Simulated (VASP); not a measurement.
# HfV2 (Fd-3m) in VASP: a series of runs, part 2 of 2

VASP 6.6.1. The steps go on from the part before.

### 6 Single point, PBEsol (16.14 Å³/atom)

This run uses another cell than the first one, of 16.14 Å³/atom.

File INCAR:

```
SYSTEM = HfV2
PREC = Accurate
ENCUT = 520
EDIFF = 1E-6
ISMEAR = 0
SIGMA = 0.1
LREAL = .FALSE.
LASPH = .TRUE.
NELM = 100
ALGO = Fast
ISIF = 2
LWAVE = .FALSE.
LCHARG = .TRUE.
GGA = PS
LELF = .TRUE.
LVHAR = .TRUE.
NBANDS = 45
```

File KPOINTS:

```
Automatic mesh
0
G
  8 8 8
  0 0 0
```

File POSCAR:

```
HfV2
1.0
    0.0000000000      3.6446700119      3.6446700119
    3.6446700119      0.0000000000      3.6446700119
    3.6446700119      3.6446700119      0.0000000000
Hf V
2 4
Direct
    0.5000000000      0.5000000000      0.5000000000
    0.7500000000      0.7500000000      0.7500000000
    0.1250000000      0.1250000000      0.1250000000
    0.6250000000      0.1250000000      0.1250000000
    0.1250000000      0.1250000000      0.6250000000
    0.1250000000      0.6250000000      0.1250000000
```

Potentials or basis: VASP PAW PBE potentials, release 64 (Hf_pv, V_sv).

Launch:

```bash
$ cat potpaw_PBE.64/Hf_pv/POTCAR potpaw_PBE.64/V_sv/POTCAR > POTCAR
$ mpirun -np 1 vasp_std > vasp.out
```

OUTCAR:

```text
SYSTEM = HfV2
   PREC = Accurate
   ENCUT = 520
   EDIFF = 1E-6
   ISMEAR = 0
   LREAL = .FALSE.
   LASPH = .TRUE.
   NELM = 100
   ISIF = 2
   GGA = PS

 ion  position               nearest neighbor table
   1  0.500  0.500  0.500-   3 3.02   5 3.02   6 3.02   3 3.02   4 3.02   5 3.02   3 3.02   4 3.02
                             6 3.02   4 3.02   5 3.02   6 3.02   2 3.16   2 3.16   2 3.16   2 3.16
   2  0.750  0.750  0.750-   4 3.02   5 3.02   6 3.02   3 3.02   4 3.02   6 3.02   3 3.02   4 3.02
                             5 3.02   3 3.02   5 3.02   6 3.02   1 3.16   1 3.16   1 3.16   1 3.16
   3  0.125  0.125  0.125-   4 2.58   5 2.58   6 2.58   5 2.58   6 2.58   4 2.58   1 3.02   2 3.02
                             1 3.02   2 3.02   1 3.02   2 3.02
   4  0.625  0.125  0.125-   3 2.58   5 2.58   6 2.58   3 2.58   5 2.58   6 2.58   2 3.02   1 3.02
                             1 3.02   2 3.02   2 3.02   1 3.02
   5  0.125  0.125  0.625-   3 2.58   3 2.58   4 2.58   6 2.58   6 2.58   4 2.58   1 3.02   2 3.02
                             1 3.02   2 3.02   1 3.02   2 3.02
   6  0.125  0.625  0.125-   3 2.58   5 2.58   3 2.58   4 2.58   5 2.58   4 2.58   2 3.02   1 3.02
                             2 3.02   2 3.02   1 3.02   1 3.02

  LATTYP: Found a face centered cubic cell.
 ALAT       =     7.2893400238

  Lattice vectors:

 A1 = (   0.0000000000,   3.6446700119,   3.6446700119)
 A2 = (   3.6446700119,   0.0000000000,   3.6446700119)
 A3 = (   3.6446700119,   3.6446700119,   0.0000000000)

Analysis of symmetry for initial positions (statically):
=====================================================================
 Subroutine PRICEL returns:
 Original cell was already a primitive cell.

 Routine SETGRP: Setting up the symmetry group for a
 face centered cubic supercell.

 Subroutine GETGRP returns: Found 48 space group operations
 (whereof 24 operations were pure point group operations)
 out of a pool of 48 trial point group operations.

The static configuration has the point symmetry T_d .
 The point group associated with its full space group is O_h .

Analysis of symmetry for dynamics (positions and initial velocities):
=====================================================================
 Subroutine PRICEL returns:
 Original cell was already a primitive cell.

 Routine SETGRP: Setting up the symmetry group for a
 face centered cubic supercell.

 Subroutine GETGRP returns: Found 48 space group operations
 (whereof 24 operations were pure point group operations)
 out of a pool of 48 trial point group operations.

The dynamic configuration has the point symmetry T_d .
 The point group associated with its full space group is O_h .

 Subroutine INISYM returns: Found 48 space group operations
 (whereof 24 operations are pure point group operations),
 and found     1 'primitive' translations

----------------------------------------------------------------------------------------

                                     Primitive cell

  volume of cell :      96.8288

  direct lattice vectors                    reciprocal lattice vectors
     0.000000000  3.644670012  3.644670012    -0.137186631  0.137186631  0.137186631
     3.644670012  0.000000000  3.644670012     0.137186631 -0.137186631  0.137186631
     3.644670012  3.644670012  0.000000000     0.137186631  0.137186631 -0.137186631

  length of vectors
     5.154341761  5.154341761  5.154341761     0.237614215  0.237614215  0.237614215

  position of ions in fractional coordinates (direct lattice)
     0.500000000  0.500000000  0.500000000
     0.750000000  0.750000000  0.750000000
[... 68 lines left out ...]
   number of dos      NEDOS =    301   number of ions     NIONS =      6
   total plane-waves  NPLWV =  64000
   dimension x,y,z NGX =    40 NGY =   40 NGZ =   40
   dimension x,y,z NGXF=    80 NGYF=   80 NGZF=   80
   ions per type =               2   4
   NGX,Y,Z   is equivalent  to a cutoff of  12.90, 12.90, 12.90 a.u.
   NGXF,Y,Z  is equivalent  to a cutoff of  25.80, 25.80, 25.80 a.u.
 SYSTEM =  HfV2
   PREC   = accura    normal or accurate (medium, high low for compatibility)
   ISTART =      0    job   : 0-new  1-cont  2-samecut
   ICHARG =      2    charge: 1-file 2-atom 10-const
   ISPIN  =      1    spin polarized calculation?
   LNONCOLLINEAR =      F non collinear calculations
   LSORBIT =      F    spin-orbit coupling
   LASPH  =      T    aspherical Exc in radial PAW
   ENCUT  =  520.0 eV  38.22 Ry    6.18 a.u.   9.58  9.58  9.58*2*pi/ulx,y,z
   NELM   =    100;   NELMIN=  2; NELMDL= -5     # of ELM steps
   EDIFF  = 0.1E-05   stopping-criterion for ELM
   LREAL  =      F    real-space projection
   EDIFFG = 0.1E-04   stopping-criterion for IOM
   NSW    =      0    number of steps for IOM
   IBRION =     -1    ionic relax: 0-MD 1-quasi-New 2-CG
   NFREE  =      0    steps in history (QN), initial steepest desc. (CG)
   ISIF   =      2    stress and relaxation
   ISYM   =      2    0-nonsym 1-usesym 2-fastsym
   POTIM  = 0.5000    time-step for ionic-motion
   TEBEG  =    0.0;   TEEND  =   0.0 temperature during run
   PSTRESS=    0.0 pullay stress
   NELECT =      72.0000    total number of electrons
   NUPDOWN=      -1.0000    fix difference up-down
   EMIN   =  10.00;   EMAX   =-10.00  energy-range for DOS
   EFERMI =   0.00;   METHOD = LEGACY
   ISMEAR =     0;   SIGMA  =   0.10  broadening in eV -4-tet -1-fermi 0-gaus
   EFERMI_NEDOS =   21; number of points for ismear=-14 and -15
   IALGO  =     68    algorithm
   IMIX   =      4    mixing-type and parameters
     AMIX     =   0.40;   BMIX     =  1.00
     AMIX_MAG =   1.60;   BMIX_MAG =  1.00
  volume/ion in A,a.u.               =      16.14       108.91
  Fermi-wavevector in a.u.,A,eV,Ry     =   1.483147  2.802741 29.929065  2.199724
  Thomas-Fermi vector in A             =   2.596845
   LORBIT       =      0    0 simple, 1 ext, 2 COOP (PROOUT), +10 PAW based schemes
   GGA     = PS    functional components
   LHFCALC =     F    Hartree Fock is set to
   AEXX    =    0.0000 exact exchange contribution
   IVDW    =     0    specifies the selected vdW correction
   LEPSILON=     F    determine dielectric tensor
   LRPA    =     F    only Hartree local field effects (RPA)
 non-spin polarized calculation
 RMM-DIIS sequential band-by-band and
 Gauss-broadening in eV      SIGMA  =   0.10
  energy-cutoff  :      520.00
  volume of cell :       96.83
 maximum number of plane-waves:      2646
 NGX is ok and might be reduce to    40
   NGX = 19   NGY = 19   NGZ = 19

 number of electron      71.9999983 magnetization

 Free energy of the ion-electron system (eV)
  ---------------------------------------------------
  ext. energy  EPLUGINS =         0.00000000
  ---------------------------------------------------
  free energy    TOTEN  =       -59.35485579 eV

  energy without entropy =      -59.28270193  energy(sigma->0) =      -59.31877886

 E-fermi :   7.1690     XC(G=0): -12.4016

 val. band max:        7.1678556346   @ k =   0.5000   0.2500   0.0000
 cond. band min:       7.1693832694   @ k =  -0.2500   0.5000   0.2500
 fundamental gap:      0.0015276348
 Fermi energy:         7.1689809804

 k-point     1 :       0.0000    0.0000    0.0000
  band No.  band energies     occupation
      1     -56.0376      2.00000
      2     -55.8507      2.00000
      3     -55.8507      2.00000
      4     -55.8507      2.00000
      5     -30.5749      2.00000
      6     -30.1579      2.00000
[... 1141 lines left out ...]
     44       9.7620      0.00000
     45       9.9318      0.00000

 [... further k-points ...]

------------------------ aborting loop because EDIFF is reached ----------------------------------------

  FORCE on cell =-STRESS in cart. coord.  units (eV):
  Direction    XX          YY          ZZ          XY          YZ          ZX
  --------------------------------------------------------------------------------------
  -------------------------------------------------------------------------------------
  Total       -2.7228130     -2.7228130     -2.7228130     -0.0000000      0.0000000     -0.0000000
  in kB      -45.0530045    -45.0530045    -45.0530045     -0.0000000      0.0000000     -0.0000000
  external PRESSURE =     -45.0530045 kB  Pullay stress =       0.0000000 kB

 VOLUME and BASIS-vectors are now :
 -----------------------------------------------------------------------------
  energy-cutoff  :      520.00
  volume of cell :       96.83
      direct lattice vectors                 reciprocal lattice vectors
     0.000000000  3.644670012  3.644670012    -0.137186631  0.137186631  0.137186631
     3.644670012  0.000000000  3.644670012     0.137186631 -0.137186631  0.137186631
     3.644670012  3.644670012  0.000000000     0.137186631  0.137186631 -0.137186631

 POSITION                                       TOTAL-FORCE (eV/Angst)
 -----------------------------------------------------------------------------------
      3.64467      3.64467      3.64467        -0.000000     -0.000000     -0.000000
      5.46701      5.46701      5.46701         0.000000      0.000000      0.000000
      0.91117      0.91117      0.91117         0.000000      0.000000      0.000000
      0.91117      2.73350      2.73350         0.000000      0.000000      0.000000
      2.73350      2.73350      0.91117         0.000000     -0.000000      0.000000
      2.73350      0.91117      2.73350         0.000000     -0.000000      0.000000
 -----------------------------------------------------------------------------------
    total drift:                                0.000000     -0.000000      0.000000

  FREE ENERGIE OF THE ION-ELECTRON SYSTEM (eV)
  ---------------------------------------------------
  free  energy   TOTEN  =       -59.3548557948 eV

  energy  without entropy=      -59.2827019254  energy(sigma->0) =      -59.31877886
```

Run time: 3.4 min. Hardware: 1 thread of Intel Xeon Platinum 8259CL at 2.50GHz (Skylake/Cascade Lake), shared host; peak memory 0.3 GiB.

What came out:

```
Free energy            : -59.3549 eV
Pressure               : -4.5 GPa
Band gap on the k mesh : zero (bands 36 and 37 overlap by 0.69 eV)
```

Caveat: the cell is stretched beyond the rest volume of this level; the PAW data sets were made with another functional, which shifts forces and pressure a little; spin-orbit coupling is left out, which moves the levels of the heavy elements.

### 7 The runs side by side

```tsv
cell	further INCAR settings	gap on the mesh (eV)	pressure (GPa)
a = 5.000 Å, angles 60.0°, 6 atoms	ALGO = Fast; EDIFF = 1e-06; NBANDS = 45	none	10.8
a = 5.052 Å, angles 60.0°, 6 atoms	ALGO = Fast; EDIFF = 1e-07; NBANDS = 45	none	4.9
a = 5.104 Å, angles 60.0°, 6 atoms	ALGO = Fast; EDIFF = 1e-07; NBANDS = 45	none	-0.1
a = 5.104 Å, angles 60.0°, 6 atoms	ALGO = Fast; EDIFF = 1e-06; NBANDS = 45	none	-0.3
a = 5.154 Å, angles 60.0°, 6 atoms	ALGO = Fast; EDIFF = 1e-06; NBANDS = 45	none	-4.5
```

Alike in all rows: task single point; level PBEsol; potentials or basis VASP PAW PBE potentials, release 64 (Hf_pv, V_sv); no spin polarisation; k mesh 8 × 8 × 8; cutoff (eV) 520; smearing gaussian 0.1 eV.

Caveats: the PAW data sets were made with another functional, which shifts forces and pressure a little; spin-orbit coupling is left out, which moves the levels of the heavy elements; the cell is squeezed below the rest volume of this level (at least some runs); the cell is stretched beyond the rest volume of this level (at least some runs).

Absolute energies hang on the potentials; compare differences alone.
